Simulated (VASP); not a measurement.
# Na3ZrF7 (Cm) in VASP: further runs

Runs on Na3ZrF7. Level: PBEsol. Tasks: relaxation of the atoms, single point.

Everything below comes from runs of VASP 6.6.1. Logs are shortened: lines on timing, memory, paths and dates and some standing lists are left out, and cuts for length are marked.

## Step 1: The cell of the first run

The structure is monoclinic, space group Cm (No. 8). Conventional cell: a = 7.646 Å, b = 7.728 Å, c = 6.279 Å, α = 90.00°, β = 124.50°, γ = 90.00°. Within 3.1 Å of Na (site symmetry 1) lie 7 F at 2.33 to 2.51 Å. Within 3.0 Å of Na (site symmetry m) lie 7 F at 2.26 to 2.95 Å. Zr (site symmetry m) has 7 F at 2.05 to 2.08 Å within 2.7 Å. Within 2.7 Å of F (site symmetry m) lie 1 Zr at 2.06 Å and 3 Na at 2.26 to 2.48 Å and 2 F at 2.58 Å. F (site symmetry 1) has 1 Zr at 2.07 Å and 3 Na at 2.30 to 2.34 Å and 6 F at 2.49 to 2.98 Å within 3.0 Å. Within 3.0 Å of F (site symmetry 1) lie 1 Zr at 2.05 Å and 3 Na at 2.33 to 2.95 Å and 6 F at 2.55 to 2.98 Å. F (site symmetry m) has 1 Zr at 2.08 Å and 3 Na at 2.27 to 2.34 Å and 3 F at 2.49 to 2.58 Å within 2.8 Å. Within 2.8 Å of F (site symmetry m) lie 1 Zr at 2.08 Å and 3 Na at 2.28 to 2.36 Å and 3 F at 2.58 to 2.62 Å.

## Step 2: Relaxation of the atoms, PBEsol

Contents of INCAR:

```
PREC = Accurate
ENCUT = 520
EDIFF = 1E-6
ISMEAR = -1
SIGMA = 0.01
LREAL = Auto
LASPH = T
NELM = 60
ALGO = Normal
ISIF = 2
LWAVE = F
LCHARG = F
GGA = PS
IBRION = 2
NSW = 80
EDIFFG = -0.01
```

Contents of KPOINTS:

```
Automatic mesh
0
Gamma
  1 1 1
  0.25 0.25 0.25
```

Contents of POSCAR:

```
Na3ZrF7
1.0
   -7.6457724275      0.0000000000     -0.0039615288
    0.0000000000      7.7284254275      0.0000000000
    3.5591319443      0.0000000000     -5.1732589294
Na Zr F
6 2 14
Direct
    0.0058456970      0.2306998256      0.5106638717
    0.5058456970      0.7306998256      0.5106638717
    0.4848229360      0.0000000000      0.9509956756
    0.9848229360      0.5000000000      0.9509956756
    0.0058456970      0.7693001744      0.5106638717
    0.5058456970      0.2693001744      0.5106638717
    0.4528388591      0.5000000000      0.9724370664
    0.9528388591      0.0000000000      0.9724370664
    0.1484462452      0.0000000000      0.8437072847
    0.6484462452      0.5000000000      0.8437072847
    0.3742672058      0.7299972535      0.7691927469
    0.8742672058      0.2299972535      0.7691927469
    0.1541857210      0.1757012626      0.2483528821
    0.6541857210      0.6757012626      0.2483528821
    0.3742672058      0.2700027465      0.7691927469
    0.8742672058      0.7700027465      0.7691927469
    0.1240373441      0.5000000000      0.7136005725
    0.6240373441      0.0000000000      0.7136005725
    0.1541857210      0.8242987374      0.2483528821
    0.6541857210      0.3242987374      0.2483528821
    0.3462593682      0.5000000000      0.2128384096
    0.8462593682      0.0000000000      0.2128384096
```

Potentials or basis: VASP PAW PBE potentials, release 64 (Na_pv, Zr_sv, F).

On the command line:

```
$ cat potpaw_PBE.64/Na_pv/POTCAR potpaw_PBE.64/Zr_sv/POTCAR potpaw_PBE.64/F/POTCAR > POTCAR
$ mpirun -np 1 vasp_std > vasp.out
```

OUTCAR:

```text
PREC = Accurate
   ENCUT = 520
   EDIFF = 1E-6
   ISMEAR = -1
   LREAL = Auto
   LASPH = T
   NELM = 60
   ISIF = 2
   GGA = PS
   IBRION = 2
   NSW = 80
   EDIFFG = -0.01

 ion  position               nearest neighbor table
   1  0.006  0.231  0.511-  20 2.33  17 2.34  15 2.34  12 2.34
   2  0.506  0.731  0.511-  19 2.33  18 2.34  16 2.34  11 2.34
   3  0.485  0.000  0.951-   9 2.26  18 2.27  22 2.28  11 2.30  15 2.30
   4  0.985  0.500  0.951-  10 2.26  17 2.27  21 2.28  12 2.30  16 2.30
   5  0.006  0.769  0.511-  14 2.33  17 2.34  11 2.34  16 2.34
   6  0.506  0.269  0.511-  13 2.33  18 2.34  12 2.34  15 2.34
   7  0.453  0.500  0.972-  14 2.05  20 2.05  10 2.06  15 2.07  11 2.07  17 2.08  21 2.08
   8  0.953  0.000  0.972-  13 2.05  19 2.05   9 2.06  16 2.07  12 2.07  18 2.08  22 2.08
   9  0.148  0.000  0.844-   8 2.06   3 2.26
  10  0.648  0.500  0.844-   7 2.06   4 2.26
  11  0.374  0.730  0.769-   7 2.07   3 2.30   5 2.34   2 2.34
  12  0.874  0.230  0.769-   8 2.07   4 2.30   6 2.34   1 2.34
  13  0.154  0.176  0.248-   8 2.05   6 2.33
  14  0.654  0.676  0.248-   7 2.05   5 2.33
  15  0.374  0.270  0.769-   7 2.07   3 2.30   1 2.34   6 2.34
  16  0.874  0.770  0.769-   8 2.07   4 2.30   2 2.34   5 2.34
  17  0.124  0.500  0.714-   7 2.08   4 2.27   5 2.34   1 2.34
  18  0.624  0.000  0.714-   8 2.08   3 2.27   6 2.34   2 2.34
  19  0.154  0.824  0.248-   8 2.05   2 2.33
  20  0.654  0.324  0.248-   7 2.05   1 2.33
  21  0.346  0.500  0.213-   7 2.08   4 2.28
  22  0.846  0.000  0.213-   8 2.08   3 2.28

  LATTYP: Found a simple monoclinic cell.
 ALAT       =     6.2793334159
 B/A-ratio  =     1.2307716306
 C/A-ratio  =     1.0503940670
 COS(beta)  =    -0.2954871017

  Lattice vectors:

 A1 = (   3.5591319443,   0.0000000000,  -5.1732589294)
 A2 = (   0.0000000000,   7.7284254275,   0.0000000000)
 A3 = (   4.0866404832,   0.0000000000,   5.1772204582)

Analysis of symmetry for initial positions (statically):
=====================================================================
 Subroutine PRICEL returns following result:

  LATTYP: Found a base centered monoclinic cell.
 ALAT       =     7.6457734538
 B/A-ratio  =     1.0108101521
 C/A-ratio  =     0.8212816471
 COS(beta)  =    -0.5663739754

  Lattice vectors:

 A1 = (  -3.8228862137,  -3.8642127138,  -0.0019807644)
 A2 = (  -3.8228862137,   3.8642127137,  -0.0019807644)
 A3 = (   3.5591319443,   0.0000000000,  -5.1732589294)

   2 primitive cells build up your supercell.

 Routine SETGRP: Setting up the symmetry group for a
 simple monoclinic supercell.

 Subroutine GETGRP returns: Found  2 space group operations
 (whereof  2 operations were pure point group operations)
 out of a pool of  4 trial point group operations.

The static configuration has the point symmetry C_1h.

Analysis of symmetry for dynamics (positions and initial velocities):
=====================================================================
 Subroutine PRICEL returns following result:

  LATTYP: Found a base centered monoclinic cell.
 ALAT       =     7.6457734538
 B/A-ratio  =     1.0108101521
 C/A-ratio  =     0.8212816471
 COS(beta)  =    -0.5663739754

  Lattice vectors:

 A1 = (  -3.8228862137,  -3.8642127138,  -0.0019807644)
 A2 = (  -3.8228862137,   3.8642127137,  -0.0019807644)
 A3 = (   3.5591319443,   0.0000000000,  -5.1732589294)

   2 primitive cells build up your supercell.

 Routine SETGRP: Setting up the symmetry group for a
 simple monoclinic supercell.

 Subroutine GETGRP returns: Found  2 space group operations
 (whereof  2 operations were pure point group operations)
 out of a pool of  4 trial point group operations.

The dynamic configuration has the point symmetry C_1h.

 Subroutine INISYM returns: Found  2 space group operations
 (whereof  2 operations are pure point group operations),
 and found     2 'primitive' translations

----------------------------------------------------------------------------------------

                                     Primitive cell

  volume of cell :     152.8979

  direct lattice vectors                    reciprocal lattice vectors
    -3.822886214 -3.864212714 -0.001980764    -0.130744626 -0.129392463 -0.089950529
    -3.822886214  3.864212714 -0.001980764    -0.130744626  0.129392463 -0.089950529
     3.559131944  0.000000000 -5.173258929     0.000100120  0.000000000 -0.193232868

  length of vectors
     5.435678690  5.435678690  6.279333416     0.204762458  0.204762458  0.193232894

  position of ions in fractional coordinates (direct lattice)
     0.775145871  0.236545523  0.510663872
     0.484822936  0.484822936  0.950995676
     0.236545523  0.775145871  0.510663872
     0.952838859  0.952838859  0.972437066
     0.148446245  0.148446245  0.843707285
     0.644269952  0.104264459  0.769192747
     0.978484458  0.329886984  0.248352882
     0.104264459  0.644269952  0.769192747
     0.624037344  0.624037344  0.713600572
     0.329886984  0.978484458  0.248352882
     0.846259368  0.846259368  0.212838410

  ion indices of the primitive-cell ions
   primitive index   ion index
                 1           1
                 2           4
                 3           5
                 4           8
                 5           9
                 6          12
                 7          13
                 8          15
                 9          17
                10          20
                11          22

----------------------------------------------------------------------------------------

 KPOINTS: Automatic mesh

Automatic generation of k-mesh.
 Grid dimensions read from file:
 generate k-points for:    1    1    1

 Generating k-lattice:

  Cartesian coordinates                     Fractional coordinates (reciprocal lattice)
    -0.130744626  0.000000000 -0.089950529     1.000000000  0.000000000 -0.000000000
     0.000000000  0.129392463  0.000000000     0.000000000  1.000000000  0.000000000
     0.000100120  0.000000000 -0.193232868     0.000000000  0.000000000  1.000000000

  Length of vectors
     0.158698629  0.129392463  0.193232894

  Shift w.r.t. Gamma in fractional coordinates (k-lattice)
     0.250000000  0.250000000  0.250000000

 Subroutine IBZKPT returns following result:
 ===========================================

 Found      1 irreducible k-points:

 Following reciprocal coordinates:
            Coordinates               Weight
  0.250000  0.250000  0.250000      4.000000
   k-points           NKPTS =      1   k-points in BZ     NKDIM =      1   number of bands    NBANDS=     98
   number of dos      NEDOS =    301   number of ions     NIONS =     22
   total plane-waves  NPLWV = 172800
   dimension x,y,z NGX =    60 NGY =   60 NGZ =   48
   dimension x,y,z NGXF=   120 NGYF=  120 NGZF=   96
   ions per type =               6   2  14
   NGX,Y,Z   is equivalent  to a cutoff of  13.05, 12.91, 12.71 a.u.
   NGXF,Y,Z  is equivalent  to a cutoff of  26.09, 25.81, 25.42 a.u.
 SYSTEM =  unknown system
   PREC   = accura    normal or accurate (medium, high low for compatibility)
   ISTART =      0    job   : 0-new  1-cont  2-samecut
   ICHARG =      2    charge: 1-file 2-atom 10-const
   ISPIN  =      1    spin polarized calculation?
   LNONCOLLINEAR =      F non collinear calculations
   LSORBIT =      F    spin-orbit coupling
   LASPH  =      T    aspherical Exc in radial PAW
   ENCUT  =  520.0 eV  38.22 Ry    6.18 a.u.  14.22 14.37 11.68*2*pi/ulx,y,z
   NELM   =     60;   NELMIN=  2; NELMDL= -5     # of ELM steps
   EDIFF  = 0.1E-05   stopping-criterion for ELM
   LREAL  =      T    real-space projection
   EDIFFG = -.1E-01   stopping-criterion for IOM
   NSW    =     80    number of steps for IOM
   IBRION =      2    ionic relax: 0-MD 1-quasi-New 2-CG
   NFREE  =      1    steps in history (QN), initial steepest desc. (CG)
   ISIF   =      2    stress and relaxation
   ISYM   =      2    0-nonsym 1-usesym 2-fastsym
   POTIM  = 0.5000    time-step for ionic-motion
   TEBEG  =    0.0;   TEEND  =   0.0 temperature during run
   PSTRESS=    0.0 pullay stress
   NELECT =     164.0000    total number of electrons
   NUPDOWN=      -1.0000    fix difference up-down
   EMIN   =  10.00;   EMAX   =-10.00  energy-range for DOS
   EFERMI =   0.00;   METHOD = LEGACY
   ISMEAR =    -1;   SIGMA  =   0.01  broadening in eV -4-tet -1-fermi 0-gaus
   EFERMI_NEDOS =   21; number of points for ismear=-14 and -15
   IALGO  =     38    algorithm
   IMIX   =      4    mixing-type and parameters
     AMIX     =   0.40;   BMIX     =  1.00
     AMIX_MAG =   1.60;   BMIX_MAG =  1.00
  volume/ion in A,a.u.               =      13.90        93.80
  Fermi-wavevector in a.u.,A,eV,Ry     =   1.330084  2.513494 24.070376  1.769123
  Thomas-Fermi vector in A             =   2.459197
   LORBIT       =      0    0 simple, 1 ext, 2 COOP (PROOUT), +10 PAW based schemes
   GGA     = PS    functional components
   LHFCALC =     F    Hartree Fock is set to
   AEXX    =    0.0000 exact exchange contribution
   IVDW    =     0    specifies the selected vdW correction
   LEPSILON=     F    determine dielectric tensor
   LRPA    =     F    only Hartree local field effects (RPA)
 conjugate gradient relaxation of ions
 non-spin polarized calculation
  energy-cutoff  :      520.00
  volume of cell :      305.80
 maximum number of plane-waves:      8233
 NGX is ok and might be reduce to    56
   NGX = 29   NGY = 29   NGZ = 23

--------------------------------------- Ionic step        1  -------------------------------------------

 number of electron     164.0000044 magnetization

 Free energy of the ion-electron system (eV)
  ---------------------------------------------------
  ext. energy  EPLUGINS =         0.00000000
  ---------------------------------------------------
  free energy    TOTEN  =      -125.54320716 eV

  energy without entropy =     -125.54320716  energy(sigma->0) =     -125.54320716

------------------------ aborting loop because EDIFF is reached ----------------------------------------

  FORCE on cell =-STRESS in cart. coord.  units (eV):
  Direction    XX          YY          ZZ          XY          YZ          ZX
  --------------------------------------------------------------------------------------
  -------------------------------------------------------------------------------------
  Total        0.1815256      0.3067416      0.2983707      0.0000000      0.0000000      0.1511829
  in kB        0.9510802      1.6071331      1.5632750      0.0000000      0.0000000      0.7921034
  external PRESSURE =       1.3738294 kB  Pullay stress =       0.0000000 kB
[... 149 lines left out ...]
  FREE ENERGIE OF THE ION-ELECTRON SYSTEM (eV)
  ---------------------------------------------------
  free  energy   TOTEN  =      -125.5442368729 eV

  energy  without entropy=     -125.5442368729  energy(sigma->0) =     -125.54423687

[... ionic steps 4 to 14 ...]

--------------------------------------- Ionic step       15  -------------------------------------------

 number of electron     164.0000011 magnetization

------------------------ aborting loop because EDIFF is reached ----------------------------------------
[... 107 lines left out ...]
--------------------------------------- Ionic step       17  -------------------------------------------

 number of electron     164.0000006 magnetization

 Free energy of the ion-electron system (eV)
  ---------------------------------------------------
  ext. energy  EPLUGINS =         0.00000000
  ---------------------------------------------------
  free energy    TOTEN  =      -125.54584987 eV

  energy without entropy =     -125.54584987  energy(sigma->0) =     -125.54584987

 E-fermi :  -1.3327     XC(G=0):  -8.9651

 val. band max:       -1.6360114563   @ k =   0.2500   0.2500   0.2500
 cond. band min:       4.9048020178   @ k =   0.2500   0.2500   0.2500
 fundamental gap:      6.5408134741
 Fermi energy:        -1.3327039276

 k-point     1 :       0.2500    0.2500    0.2500
  band No.  band energies     occupation
      1     -47.8479      2.00000
      2     -47.8479      2.00000
      3     -26.4341      2.00000
      4     -26.4321      2.00000
      5     -26.4126      2.00000
      6     -26.4120      2.00000
[... 86 lines left out ...]
     93       7.7326      0.00000
     94       7.8412      0.00000
 [bands above 94 left out]

------------------------ aborting loop because EDIFF is reached ----------------------------------------

  FORCE on cell =-STRESS in cart. coord.  units (eV):
  Direction    XX          YY          ZZ          XY          YZ          ZX
  --------------------------------------------------------------------------------------
  -------------------------------------------------------------------------------------
  Total       -0.1858297     -0.2016385      0.0812807      0.0000000      0.0000000      0.0855415
  in kB       -0.9736307     -1.0564592      0.4258600      0.0000000      0.0000000      0.4481839
  external PRESSURE =      -0.5347433 kB  Pullay stress =       0.0000000 kB
[... 37 lines left out ...]
  FREE ENERGIE OF THE ION-ELECTRON SYSTEM (eV)
  ---------------------------------------------------
  free  energy   TOTEN  =      -125.5458498732 eV

  energy  without entropy=     -125.5458498732  energy(sigma->0) =     -125.54584987

 reached required accuracy - stopping structural energy minimisation
```

Wall time 7.2 min (1 thread of Intel Xeon Platinum 8488C (Sapphire Rapids), shared host); peak memory 0.46 GiB.

What came out:

```
Free energy                  : -125.5458 eV
Energy gained by relaxing    : 0.1 meV/atom
Ionic steps                  : 17
Pressure after relaxing      : -0.1 GPa
Largest force after relaxing : 0.008 eV/Å
```

Forces in eV/Å, atoms in the order of the input:
```
Na   0.006 -0.003 -0.004
Na   0.006 -0.003 -0.004
Na  -0.001  0.000  0.001
Na  -0.001  0.000  0.001
Na   0.006  0.003 -0.004
Na   0.006  0.003 -0.004
Zr  -0.002  0.000  0.002
Zr  -0.002  0.000  0.002
F   -0.007  0.000  0.002
F   -0.007  0.000  0.002
F   -0.001  0.000 -0.002
F   -0.001  0.000 -0.002
F   -0.003  0.005  0.002
F   -0.003  0.005  0.002
F   -0.001  0.000 -0.002
F   -0.001  0.000 -0.002
F    0.001  0.000  0.001
F    0.001  0.000  0.001
F   -0.003 -0.005  0.002
F   -0.003 -0.005  0.002
F    0.006  0.000  0.002
F    0.006  0.000  0.002
```

Stress tensor (GPa, compression positive):
```
-0.10  0.00  0.04
 0.00 -0.11  0.00
 0.04  0.00  0.04
```

The path:
```tsv
step	energy change (eV)	largest force (eV/Å)	pressure (GPa)
1	0.0000	0.0824	0.14
2	-0.0010	0.0622	-0.05
3	-0.0010	0.0380	-0.02
4	-0.0013	0.0161	-0.06
5	-0.0013	0.0217	-0.08
6	-0.0015	0.0187	-0.08
7	-0.0017	0.0169	-0.07
8	-0.0018	0.0271	-0.05
9	-0.0019	0.0199	-0.05
10	-0.0020	0.0201	-0.05
11	-0.0020	0.0404	-0.05
12	-0.0022	0.0264	-0.06
13	-0.0024	0.0192	-0.08
14	-0.0024	0.0127	-0.08
15	-0.0025	0.0112	-0.07
16	-0.0026	0.0223	-0.06
17	-0.0026	0.0078	-0.05
```

Final structure:
```
Na Zr F
1.0
    -7.64577    0.00000   -0.00396
     0.00000    7.72843    0.00000
     3.55913    0.00000   -5.17326
Na Zr F
6 2 14
Cartesian
  1.7714 1.7844 -2.6425
  -2.0515 5.6487 -2.6445
  -0.3146 7.7284 -4.9365
  -4.1375 3.8642 -4.9385
  1.7714 5.9440 -2.6425
  -2.0515 2.0798 -2.6445
  0.0004 3.8642 -5.0289
  -3.8225 7.7284 -5.0308
  1.8717 7.7284 -4.3474
  -1.9512 3.8642 -4.3494
  -0.1155 5.6443 -3.9790
  -3.9383 1.7801 -3.9809
  -0.3113 1.3617 -1.2784
  -4.1342 5.2260 -1.2804
  -0.1155 2.0841 -3.9790
  -3.9383 5.9483 -3.9809
  1.6062 3.8642 -3.7043
  -2.2166 7.7284 -3.7063
  -0.3113 6.3667 -1.2784
  -4.1342 2.5025 -1.2804
  -1.8991 3.8642 -1.1131
  -5.7220 7.7284 -1.1150
```

Caveat: the k points lie up to 1.05 Å⁻¹ apart; the PAW data sets were made with another functional, which shifts forces and pressure a little.

## Step 3: Single point, PBEsol

Contents of INCAR:

```
SYSTEM = Na3ZrF7
PREC = Accurate
ENCUT = 520
EDIFF = 1E-6
ISMEAR = -1
SIGMA = 0.01
LREAL = .FALSE.
LASPH = .TRUE.
NELM = 80
ALGO = Normal
ISIF = 2
LWAVE = .FALSE.
LCHARG = .TRUE.
GGA = PS
LELF = .TRUE.
LVHAR = .TRUE.
NBANDS = 52
```

Contents of KPOINTS:

```
regular mesh
0
G
  6 6 6
  0 0 0
```

Contents of POSCAR:

```
Na3ZrF7
1.0
    3.8228862137     -3.8642127138      0.0019807644
    3.8228862137      3.8642127138      0.0019807644
   -3.5591319443      0.0000000000      5.1732589294
Na Zr F
3 1 7
Direct
    0.7634544774      0.2248541287      0.4893361283
    0.5151770640      0.5151770640      0.0490043244
    0.2248541287      0.7634544774      0.4893361283
    0.0471611409      0.0471611409      0.0275629336
    0.8515537548      0.8515537548      0.1562927153
    0.8957355407      0.3557300478      0.2308072531
    0.6701130164      0.0215155417      0.7516471179
    0.3557300478      0.8957355407      0.2308072531
    0.3759626559      0.3759626559      0.2863994275
    0.0215155417      0.6701130164      0.7516471179
    0.1537406318      0.1537406318      0.7871615904
```

Potentials or basis: VASP PAW PBE potentials, release 64 (Na_pv, Zr_sv, F).

On the command line:

```
$ cat potpaw_PBE.64/Na_pv/POTCAR potpaw_PBE.64/Zr_sv/POTCAR potpaw_PBE.64/F/POTCAR > POTCAR
$ mpirun -np 1 vasp_std > vasp.out
```

Wall time 7.6 min (1 thread of Intel Xeon Platinum 8488C (Sapphire Rapids), shared host); peak memory 0.54 GiB.

The run converged. Its results:

```yaml
Free_energy: -62.7738 eV
Pressure: 0.1 GPa
Largest_force: 0.063 eV/Å
Band_gap_on_the_k_mesh: 6.39 eV (least direct gap 6.47 eV)
```

Forces on the atoms (eV/Å):
```
Na   0.000 -0.001  0.005
Na   0.009  0.000 -0.005
Na   0.000  0.001  0.005
Zr   0.012  0.000  0.012
F   -0.045  0.000  0.018
F   -0.003  0.039  0.024
F   -0.017  0.042 -0.043
F   -0.003 -0.039  0.024
F    0.030  0.000  0.034
F   -0.017 -0.042 -0.043
F    0.035  0.000 -0.029
```

Levels at points of the mesh, in eV from the valence-band top:
| k point | band 38 | band 39 | band 40 | band 41 | band 42 | band 43 | band 44 | band 45 |
| --- | --- | --- | --- | --- | --- | --- | --- | --- |
| (0.00, 0.00, 0.00) | -0.55 | -0.25 | -0.14 | -0.11 | 6.39 | 6.50 | 6.55 | 8.15 |
| (0.50, 0.00, 0.00) | -0.61 | -0.39 | -0.31 | -0.15 | 6.53 | 6.55 | 8.00 | 8.25 |
| (0.50, 0.50, 0.00) | -0.76 | -0.62 | -0.60 | -0.14 | 6.55 | 6.59 | 7.92 | 8.43 |
| (0.00, 0.00, 0.50) | -0.59 | -0.37 | -0.19 | 0.00 | 6.47 | 6.56 | 7.86 | 8.16 |
| (0.50, 0.00, 0.50) | -0.51 | -0.41 | -0.34 | -0.14 | 6.52 | 6.58 | 7.93 | 8.29 |
| (0.50, 0.50, 0.50) | -0.73 | -0.70 | -0.28 | -0.25 | 6.56 | 6.56 | 7.92 | 8.53 |

Caveat: the PAW data sets were made with another functional, which shifts forces and pressure a little.
